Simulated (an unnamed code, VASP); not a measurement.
# CdTe: VASP beside the unnamed code, part 2 of 2

Aim: how closely do two programs agree when they are given the same cell, functional and k mesh?  The structure shown is the end of the VASP relaxation below.

VASP 6.6.1 and the unnamed code.

So far: Set-up; VASP: relaxation, PBE with D3(BJ); the unnamed code: single point, PBE with D3(BJ).

The database entry behind the starting cell differs from later determinations by our own check (an axis about 1.1 % short against later determinations), so it need not match the best structure at ambient conditions.

**4. Differences**

Known differences besides the PAW data sets themselves: the data sets hold 216 valence electrons in the unnamed code (default PAW (the set named soft_2) files) and 108 in VASP; the cutoff is 420 eV in the unnamed code and 400 eV in VASP (PREC = Normal, projectors in real space); VASP leaves aspherical gradient terms in its spheres out (LASPH is not set), the unnamed code keeps them. Total energies have different zeros and are not compared.

The two programs side by side:

| quantity | unnamed code | VASP | difference |
| --- | --- | --- | --- |
| gap on the k mesh (eV) | 1.168 | 1.158 | +0.011 |

Forces on 10 of the 12 atoms, picked by the larger force of the two programs (eV/Å; atoms numbered as in POSCAR):

| atom | unnamed code x, y, z | VASP x, y, z |
| --- | --- | --- |
| Cd1 | 0.000, -0.201, 0.570 | 0.000, -0.187, 0.560 |
| Cd2 | 0.000, -0.201, 0.570 | 0.000, -0.187, 0.560 |
| Cd3 | 0.000, 0.014, -0.026 | 0.000, 0.000, -0.012 |
| Cd4 | 0.000, 0.014, -0.026 | 0.000, 0.000, -0.012 |
| Te7 | 0.000, 0.163, -0.554 | 0.000, 0.152, -0.575 |
| Te8 | 0.000, 0.163, -0.554 | 0.000, 0.152, -0.575 |
| Te9 | 0.000, -0.016, 0.024 | 0.000, 0.001, 0.005 |
| Te10 | 0.000, -0.016, 0.024 | 0.000, 0.001, 0.005 |
| Te11 | 0.000, 0.033, -0.014 | 0.000, 0.019, 0.017 |
| Te12 | 0.000, 0.033, -0.014 | 0.000, 0.019, 0.017 |

The forces differ by 13 meV/Å r.m.s., which is 6.7 % of the r.m.s. force of 0.20 eV/Å (both taken over all components, held atoms included).

**5. Further runs**

The difference is large enough to ask for its cause, so further runs change the set-up of one program at a time, as the table lists.

| run | r.m.s. force difference (meV/Å) |
| --- | --- |
| as above | 13 |
| unnamed code's larger PAW set (cutoff 620 eV) | 12 |
| norm-conserving potentials (cutoff 1120 eV) | 12 |

Wall times of the further runs, in the table's order: the unnamed code 50 s and the unnamed code 1.8 min, on 4 threads of Arm Neoverse V1, shared host.

**6. The unnamed code: single point, PBE**

With cell and atoms fixed, the geometry can't cause a difference; cores, projectors, grids and the points listed under the comparison can.

input.yaml reads:

```yaml
crystal:
  lattice:
    - [9.0651089348, 0.0, 0.0]
    - [0.0, 6.41, 0.0]
    - [0.0, 0.0, 22.5325544674]
  atoms:
    - { symbol: Cd, position: [0.25, 0.5, 0.33285174] }
    - { symbol: Cd, position: [0.75, 0.5, 0.33285174] }
    - { symbol: Cd, position: [0.5, 0.0615503203, 0.4471454154] }
    - { symbol: Cd, position: [0.0, 0.0615503203, 0.4471454154] }
    - { symbol: Cd, position: [0.75, 0.4805721125, 0.5104883889] }
    - { symbol: Cd, position: [0.25, 0.4805721125, 0.5104883889] }
    - { symbol: Te, position: [0.5, 0.25, 0.33285174] }
    - { symbol: Te, position: [0.0, 0.25, 0.33285174] }
    - { symbol: Te, position: [0.75, 0.8000211988, 0.4265415704] }
    - { symbol: Te, position: [0.25, 0.8000211988, 0.4265415704] }
    - { symbol: Te, position: [0.0, 0.2778943619, 0.5543556737] }
    - { symbol: Te, position: [0.5, 0.2778943619, 0.5543556737] }
hamiltonian:
  xc: pbe
  pseudopotentials: { kind: paw }
kpoints:
  mp_grid: { grid: [2, 3, 1] }
scf:
  occupations: { method: gaussian, width: 0.05 }
  n_extra_bands: 7
efield:
  axis: 3
  dipole_correction: true
  ramp_width: 0.04
output:
  forces: true
  eigenvalues: true
```

On the command line:

```bash
$ dft run input.yaml --threads 4 --pin off --max-ram 9216MiB --backend cpu --events-out ev --progress --plain --runs-dir out
```

Numbers of over 12 decimals in the logs are rounded to 6 here.

Log:

```text
[...]
Crystal: 12 atoms, lattice volume = 1309.307 Å³
Basis set: ecut = 420 eV, 25641 PW (Γ), exchange–correlation on 128×90×320 points (8 copies of the dense FFT grid, shifted against one another)
Bands: 115, of which v1, the nominal top of the filled ones, is band 108 counted from 1 (107 counted from 0)
Symmetry: 4 space group operations
[...]
k-point 1: bands = [... 104 lower, -1.7113, -1.6529, -1.6314, -1.4705, 0.4695, 0.6345, 1.1901, 1.4386, ... 3 higher]
  k-point 2: bands = [... 104 lower, -1.8712, -1.8712, -1.7363, -1.7363, 0.7809, 0.7809, 1.5318, 1.5318, ... 3 higher]
  k-point 3: bands = [... 104 lower, -1.8466, -1.8466, -1.6885, -1.6885, 0.8238, 0.8238, 1.7127, 1.7127, ... 3 higher]
[key lines of the parts left out:]
SCF converged after 8 iterations
Free energy (F): -91409.784336 eV
Fermi energy:    -0.482435 eV
Dipole field:    D = -0.016333 V/Å  (p = -0.118180 e·Å, saw-weighted, corrected)
Work function:   Φ+ = 4.5442 eV   Φ− = 4.1762 eV
```

Run time: 21 s. Hardware: 4 threads of Arm Neoverse V1, shared host; peak memory 2.6 GiB.

**7. VASP: single point, PBE**

The same cell, functional, mesh and smearing now go to VASP, with its own data sets and cutoff.

INCAR reads:

```
SYSTEM = CdTe
PREC = Normal
ENCUT = 400
EDIFF = 1E-05
NELM = 120
ISMEAR = 0
SIGMA = 0.05
LREAL = Auto
ALGO = Fast
GGA = PE
NBANDS = 66
LORBIT = 11
LWAVE = .FALSE.
LCHARG = .FALSE.
NCORE = 4
IDIPOL = 3
LDIPOL = .TRUE.
DIPOL = 0.5 0.5 0.434
```

POSCAR reads:

```
CdTe
1.0
    9.0651089348      0.0000000000      0.0000000000
    0.0000000000      6.4100000000      0.0000000000
    0.0000000000      0.0000000000     22.5325544674
Cd Te
6 6
Direct
    0.2500000000      0.5000000000      0.3328517400
    0.7500000000      0.5000000000      0.3328517400
    0.5000000000      0.0615503203      0.4471454154
    0.0000000000      0.0615503203      0.4471454154
    0.7500000000      0.4805721125      0.5104883889
    0.2500000000      0.4805721125      0.5104883889
    0.5000000000      0.2500000000      0.3328517400
    0.0000000000      0.2500000000      0.3328517400
    0.7500000000      0.8000211988      0.4265415704
    0.2500000000      0.8000211988      0.4265415704
    0.0000000000      0.2778943619      0.5543556737
    0.5000000000      0.2778943619      0.5543556737
```

KPOINTS reads:

```
Automatic mesh
0
Gamma
2 3 1
0 0 0
```

PAW data sets: Cd and Te (PBE family, release 64).

On the command line:

```bash
$ mpirun -np 4 vasp_std
```

Log:

```text
[... set-up lines as in an earlier step ...]
 entering main loop
       N       E                     dE             d eps       ncg     rms          rms(c)
DAV:   1     0.796245307192E+03    0.79625E+03   -0.32614E+04   528   0.983E+02
DAV:   2     0.500066524763E+02   -0.74624E+03   -0.72643E+03   686   0.253E+02
DAV:   3    -0.264873979783E+02   -0.76494E+02   -0.76058E+02   600   0.897E+01
DAV:   4    -0.286388858695E+02   -0.21515E+01   -0.21483E+01   632   0.148E+01
[...]
RMM:  18    -0.265781689401E+02   -0.10919E-04   -0.35478E-06   272   0.434E-03    0.353E-03
RMM:  19    -0.265781964338E+02   -0.27494E-04   -0.28700E-06   349   0.411E-03    0.245E-03
RMM:  20    -0.265782013645E+02   -0.49307E-05   -0.28359E-07   137   0.202E-03
   1 F= -.26578201E+02 E0= -.26578201E+02  d E =-.503922E-14
```

From OUTCAR (step 7):

```text
  Total        3.1944400      0.9689344      1.0727973      0.0000000      0.3624818      0.0000000
  in kB        3.9089835      1.1856690      1.3127644      0.0000000      0.4435630      0.0000000
  external PRESSURE =       2.1358056 kB  Pullay stress =       0.0000000 kB

 POSITION                                       TOTAL-FORCE (eV/Angst)
 -----------------------------------------------------------------------------------
      2.26628      3.20500      7.50000         0.000000     -0.191740      0.475333
      6.79883      3.20500      7.50000        -0.000000     -0.191740      0.475333
      4.53255      0.39454     10.07533        -0.000000     -0.003046      0.003837
      0.00000      0.39454     10.07533        -0.000000     -0.003046      0.003837
      6.79883      3.08047     11.50261        -0.000000      0.010588      0.083156
      2.26628      3.08047     11.50261        -0.000000      0.010588      0.083156
      4.53255      1.60250      7.50000        -0.000000      0.155661     -0.684256
      0.00000      1.60250      7.50000        -0.000000      0.155661     -0.684256
      6.79883      5.12814      9.61107        -0.000000      0.003619     -0.003622
      2.26628      5.12814      9.61107        -0.000000      0.003619     -0.003622
      0.00000      1.78130     12.49105         0.000000      0.024918      0.125552
      4.53255      1.78130     12.49105        -0.000000      0.024918      0.125552
 -----------------------------------------------------------------------------------
    total drift:                                0.000000     -0.027350      0.024854

  FREE ENERGIE OF THE ION-ELECTRON SYSTEM (eV)
  ---------------------------------------------------
  free  energy   TOTEN  =       -26.5782013645 eV

  energy  without entropy=      -26.5782013645  energy(sigma->0) =      -26.57820136

[... 2 parts as in an earlier step ...]

[... 1 further part left out ...]
[key lines of the parts left out:]
E-fermi :  -2.3970
```

**8. Comparison**

Both answers:

| quantity | unnamed code | VASP | difference |
| --- | --- | --- | --- |
| gap on the k mesh (eV) | 1.168 | 1.158 | +0.011 |

Forces on 10 of the 12 atoms, picked by the larger force of the two programs (eV/Å; atoms numbered as in POSCAR):

| atom | unnamed code x, y, z | VASP x, y, z |
| --- | --- | --- |
| Cd1 | 0.000, -0.206, 0.485 | 0.000, -0.192, 0.475 |
| Cd2 | 0.000, -0.206, 0.485 | 0.000, -0.192, 0.475 |
| Cd5 | 0.000, 0.004, 0.080 | 0.000, 0.011, 0.083 |
| Cd6 | 0.000, 0.004, 0.080 | 0.000, 0.011, 0.083 |
| Te7 | 0.000, 0.167, -0.663 | 0.000, 0.156, -0.684 |
| Te8 | 0.000, 0.167, -0.663 | 0.000, 0.156, -0.684 |
| Te9 | 0.000, -0.012, 0.015 | 0.000, 0.004, -0.004 |
| Te10 | 0.000, -0.012, 0.015 | 0.000, 0.004, -0.004 |
| Te11 | 0.000, 0.040, 0.094 | 0.000, 0.025, 0.126 |
| Te12 | 0.000, 0.040, 0.094 | 0.000, 0.025, 0.126 |

The forces differ by 13 meV/Å r.m.s., which is 6.3 % of the r.m.s. force of 0.21 eV/Å (both taken over all components).

**9. What moves the difference**

The difference is large enough to ask for its cause, so further runs change the set-up of one program at a time, as the table lists.

| run | r.m.s. force difference (% of the r.m.s. force) |
| --- | --- |
| as above | 6.3 |
| unnamed code's larger PAW set (cutoff 620 eV) | 5.8 |

The further unnamed-code run took 51 s on 4 threads of Arm Neoverse V1, shared host.

**10. VASP: single point, RPBE**

A single point gives forces, pressure and levels at one fixed geometry, so differences don't come from the geometry; what else differs is listed under the comparison.

INCAR reads:

```
SYSTEM = Cd6Te6NO
PREC = Normal
ENCUT = 400
EDIFF = 1E-05
NELM = 120
ISMEAR = 0
SIGMA = 0.05
LREAL = Auto
ALGO = Fast
GGA = RP
NBANDS = 80
ISPIN = 2
MAGMOM = 0 0 0 0 0 0 0 0 0 0 0 0 0.6 0.6
LORBIT = 11
LWAVE = .FALSE.
LCHARG = .FALSE.
NCORE = 4
IDIPOL = 3
LDIPOL = .TRUE.
DIPOL = 0.5 0.5 0.47
ISYM = 0
```

POSCAR reads:

```
Cd6Te6NO
1.0
    9.0651089348      0.0000000000      0.0000000000
    0.0000000000      6.4100000000      0.0000000000
    0.0000000000      0.0000000000     22.5325544674
Cd Te N O
6 6 1 1
Direct
    0.2500000000      0.5000000000      0.3328517400
    0.7500000000      0.5000000000      0.3328517400
    0.5019629205      0.0683259533      0.4474396648
    0.0008136558      0.0410779328      0.4435895657
    0.7529169497      0.4710931432      0.5112273999
    0.2589493359      0.4739462176      0.5105261340
    0.5000000000      0.2500000000      0.3328517400
    0.0000000000      0.2500000000      0.3328517400
    0.7460398354      0.7926282229      0.4276643228
    0.2569873079      0.7945423392      0.4271310523
    0.0067803418      0.2663849002      0.5495105696
    0.5046665294      0.2710181982      0.5570422332
    0.9833210502      0.2699061973      0.6805399397
    0.8767004973      0.3566240109      0.6975822036
```

KPOINTS is that of step 7.

Potentials, in the order of the species: Cd, Te, N and O (PBE family, release 64).

On the command line:

```bash
$ mpirun -np 4 vasp_std
```

Log:

```text
[banner, memory and clock lines left out]
running    4 mpi-ranks, on    1 nodes
[...]
|                                                                             |
|               ----> ADVICE to this user running VASP <----                  |
|                                                                             |
|     You enforced a specific xc type in the INCAR file but a different       |
|     [... a line on the potential file left out ...]
|     I HOPE YOU KNOW WHAT YOU ARE DOING!                                     |
|                                                                             |

 LDA part: xc-table for (Slater+PW92), standard interpolation
 POSCAR, INCAR and KPOINTS ok, starting setup
[...]
entering main loop
       N       E                     dE             d eps       ncg     rms          rms(c)
DAV:   1     0.845334424780E+03    0.84533E+03   -0.36651E+04  1304   0.902E+02
DAV:   2     0.527612883925E+02   -0.79257E+03   -0.76505E+03  1632   0.239E+02
DAV:   3    -0.343400971152E+02   -0.87101E+02   -0.85038E+02  1536   0.831E+01
DAV:   4    -0.373524877292E+02   -0.30124E+01   -0.29443E+01  1520   0.146E+01
[...]
RMM:  25    -0.351011728934E+02   -0.66259E-04   -0.10884E-05  1077   0.957E-03    0.917E-04
RMM:  26    -0.351011917991E+02   -0.18906E-04   -0.33735E-06   834   0.532E-03    0.664E-04
RMM:  27    -0.351011973443E+02   -0.55452E-05   -0.19498E-06   758   0.456E-03
   1 F= -.35101197E+02 E0= -.35100501E+02  d E =-.139191E-02  mag=     0.9991
```

Hardware: 4 MPI ranks of AMD EPYC 7R43 (Zen 3), shared host.

Parts of OUTCAR (step 10):

```text
  Total        7.2933733      3.7278480      3.9734062     -0.3432132      0.6946567     -0.3695793
  in kB        8.9247804      4.5617060      4.8621915     -0.4199843      0.8500399     -0.4522481
  external PRESSURE =       6.1162260 kB  Pullay stress =       0.0000000 kB

 POSITION                                       TOTAL-FORCE (eV/Angst)
 -----------------------------------------------------------------------------------
      2.26628      3.20500      7.50000        -0.011742     -0.144745      0.342302
      6.79883      3.20500      7.50000         0.007074     -0.143919      0.339957
      4.55035      0.43797     10.08196         0.001785     -0.019421      0.048867
      0.00738      0.26331      9.99521         0.001532      0.034733      0.063564
      6.82527      3.01971     11.51926         0.011516      0.085448      0.120353
      2.34740      3.03800     11.50346        -0.013757      0.091422      0.144879
      4.53255      1.60250      7.50000         0.016936      0.006687     -0.854201
      0.00000      1.60250      7.50000         0.010873      0.092942     -0.933527
      6.76293      5.08075      9.63637        -0.002037      0.031486     -0.019208
      2.32962      5.09302      9.62435        -0.001931      0.031946     -0.036257
      0.06146      1.70753     12.38188         0.004546     -0.027403      0.221504
      4.57486      1.73723     12.55158         0.003037     -0.042767      0.313649
      8.91391      1.73010     15.33430         0.430806     -0.252820      0.000134
      7.94739      2.28596     15.71831        -0.458637      0.256409      0.247985
 -----------------------------------------------------------------------------------
    total drift:                               -0.026600      0.028248      0.039303

  FREE ENERGIE OF THE ION-ELECTRON SYSTEM (eV)
  ---------------------------------------------------
  free  energy   TOTEN  =       -35.1011973443 eV

  energy  without entropy=      -35.0998054391  energy(sigma->0) =      -35.10050139

 magnetization (x)
# of ion       s       p       d       tot
------------------------------------------
    1        0.000   0.000  -0.000   0.000
    2        0.001   0.000  -0.000   0.001
    3        0.000   0.000   0.000   0.000
    4        0.001  -0.000  -0.000   0.001
    5        0.000   0.000  -0.000   0.000
    6        0.001   0.000  -0.000   0.001
    7        0.000   0.000   0.000   0.000
    8        0.000  -0.001   0.000  -0.001
    9        0.000  -0.000   0.000   0.000
   10        0.000  -0.000   0.000   0.000
   11       -0.001  -0.005   0.001  -0.006
   12        0.000   0.000   0.000   0.001
   13        0.009   0.417   0.000   0.426
   14        0.003   0.266   0.000   0.269
--------------------------------------------------
tot          0.014   0.678   0.000   0.693

[... 1 part as in an earlier step ...]

[... 2 further parts left out ...]
[key lines of the parts left out:]
E-fermi :  -1.4719
```

**11. The unnamed code: single point, RPBE**

The same cell, functional, mesh and smearing now go to the unnamed code, which takes its cutoff from its data sets.

input.yaml reads:

```yaml
crystal:
  lattice:
    - [9.0651089348, 0.0, 0.0]
    - [0.0, 6.41, 0.0]
    - [0.0, 0.0, 22.5325544674]
  atoms:
    - { symbol: Cd, position: [0.25, 0.5, 0.33285174] }
    - { symbol: Cd, position: [0.75, 0.5, 0.33285174] }
    - { symbol: Cd, position: [0.5019629205, 0.0683259533, 0.4474396648] }
    - { symbol: Cd, position: [0.0008136558, 0.0410779328, 0.4435895657] }
    - { symbol: Cd, position: [0.7529169497, 0.4710931432, 0.5112273999] }
    - { symbol: Cd, position: [0.2589493359, 0.4739462176, 0.510526134] }
    - { symbol: Te, position: [0.5, 0.25, 0.33285174] }
    - { symbol: Te, position: [0.0, 0.25, 0.33285174] }
    - { symbol: Te, position: [0.7460398354, 0.7926282229, 0.4276643228] }
    - { symbol: Te, position: [0.2569873079, 0.7945423392, 0.4271310523] }
    - { symbol: Te, position: [0.0067803418, 0.2663849002, 0.5495105696] }
    - { symbol: Te, position: [0.5046665294, 0.2710181982, 0.5570422332] }
    - { symbol: "N", position: [0.9833210502, 0.2699061973, 0.6805399397], spin: 0.6 }
    - { symbol: O, position: [0.8767004973, 0.3566240109, 0.6975822036], spin: 0.6 }
hamiltonian:
  xc: rpbe
  pseudopotentials: { kind: paw }
magnetization:
  spin_polarized: true
kpoints:
  mp_grid: { grid: [2, 3, 1] }
scf:
  occupations: { method: gaussian, width: 0.05 }
  n_extra_bands: 9
efield:
  axis: 3
  dipole_correction: true
  ramp_width: 0.04
output:
  forces: true
  eigenvalues: true
  write_density: true
  write_potential: true
  elf: true
  volumetric_format: npy
```

On the command line:

```bash
$ dft run input.yaml --threads 4 --pin off --max-ram 9216MiB --backend cpu --events-out ev --progress --plain --runs-dir out
```

Log:

```text
[...]
k-point 1 ↑: bands = [... 110 lower, -1.5818, -1.5572, -1.4309, 0.0244, 0.4670, 0.5999, 0.7374, 1.3755, ... 5 higher]
  k-point 2 ↑: bands = [... 110 lower, -1.7896, -1.6922, -1.5952, 0.0175, 0.4296, 0.8609, 0.9098, 1.7045, ... 5 higher]
  k-point 3 ↓: bands = [... 110 lower, -1.7699, -1.6387, -1.5776, 0.8053, 0.9207, 0.9309, 1.7638, 1.8409, ... 5 higher]
[key lines of the parts left out:]
SCF converged after 19 iterations
Magnetization: 0.9997 μB (113.9999 up, 113.0001 down)
Free energy (F): -92465.138876 eV
Fermi energy:    0.123083 eV
Dipole field:    D = -0.036824 V/Å  (p = -0.266450 e·Å, saw-weighted, corrected)
Work function:   Φ+ = 4.3444 eV   Φ− = 3.5146 eV
```

It took 77 s on 4 threads; peak memory 3.7 GiB; 5 min of CPU time.

**12. Side by side**

What differs besides the data sets and the points named for the pairs above, as far as they apply: the data sets hold 227 valence electrons in the unnamed code (default PAW (the set named soft_2) files) and 119 in VASP; the unnamed code makes its cores anew for this functional, VASP keeps those of its PBE data sets; site moments are counted in spheres of each program's own size. Total energies have different zeros and are not compared.

Compared:

| quantity | unnamed code | VASP | difference |
| --- | --- | --- | --- |
| gap on the k mesh (eV) | 0.176 | 0.142 | +0.034 |
| total moment (μB) | 1.00 | 1.00 | 0.00 |
| moment on N13 (μB) | 0.25 | 0.43 | -0.18 |
| moment on O14 (μB) | 0.18 | 0.27 | -0.09 |

Forces on 10 of the 14 atoms, picked by the larger force of the two programs (eV/Å; atoms numbered as in POSCAR):

| atom | unnamed code x, y, z | VASP x, y, z |
| --- | --- | --- |
| Cd1 | -0.014, -0.154, 0.355 | -0.012, -0.145, 0.342 |
| Cd2 | 0.006, -0.153, 0.353 | 0.007, -0.144, 0.340 |
| Cd5 | 0.014, 0.075, 0.118 | 0.012, 0.085, 0.120 |
| Cd6 | -0.020, 0.073, 0.134 | -0.014, 0.091, 0.145 |
| Te7 | 0.015, 0.023, -0.833 | 0.017, 0.007, -0.854 |
| Te8 | 0.009, 0.109, -0.916 | 0.011, 0.093, -0.934 |
| Te11 | 0.004, -0.022, 0.165 | 0.005, -0.027, 0.222 |
| Te12 | 0.008, -0.026, 0.282 | 0.003, -0.043, 0.314 |
| N13 | -0.630, 0.359, 0.437 | 0.431, -0.253, 0.000 |
| O14 | 0.594, -0.352, -0.170 | -0.459, 0.256, 0.248 |

The forces differ by 282 meV/Å r.m.s., which is 111.7 % of the r.m.s. force of 0.25 eV/Å (both taken over all components).

**13. Further runs**

The difference is large enough to ask for its cause, so further runs change the set-up of one program at a time, as the table lists.

| run | r.m.s. force difference (% of the r.m.s. force) |
| --- | --- |
| as above | 112 |
| cores kept as stored, as VASP does | 113 |

The further unnamed-code run took 77 s on 4 threads of Arm Neoverse V1, shared host.

**14. Summary of results**

| Item | Value |
| --- | --- |
| r.m.s. force difference (single point, PBE with D3(BJ)) | 13 meV/Å |
| r.m.s. force difference (single point, PBE) | 6.3 % of the r.m.s. force |
| r.m.s. force difference (single point, RPBE) | 112 % of the r.m.s. force |

**Reading.** The r.m.s. force difference is 112 % of the r.m.s. force (single point, RPBE), beyond the 3 % picked in this series as the mark of a large difference. For single point, PBE with D3(BJ): no further run halves the r.m.s. force difference; only the unnamed code's side was varied, and the unnamed code's runs with other potentials lie closer to each other than to VASP, which for this quantity points to VASP's side; this was not tested here. For single point, PBE: no further run halves the r.m.s. force difference; only the unnamed code's side was varied. For single point, RPBE: no further run halves the r.m.s. force difference; only the unnamed code's side was varied. 3 further runs on this material are not shown. Differences of this kind measure data sets and numerical settings, not the functional's error against experiment.

[Lines on the potential files, build, host, timing and source positions are cut from VASP's logs without a mark.]

[Logs are printed without paths, hosts, clocks, repeated set-up lines and the standing remarks that a program may print on its own settings, such as how far it seeks lower states.]

[Hosts, paths, dates, database ids (printed as entryN), source tags and the programs' standing remarks are cut or masked in the printed files.]
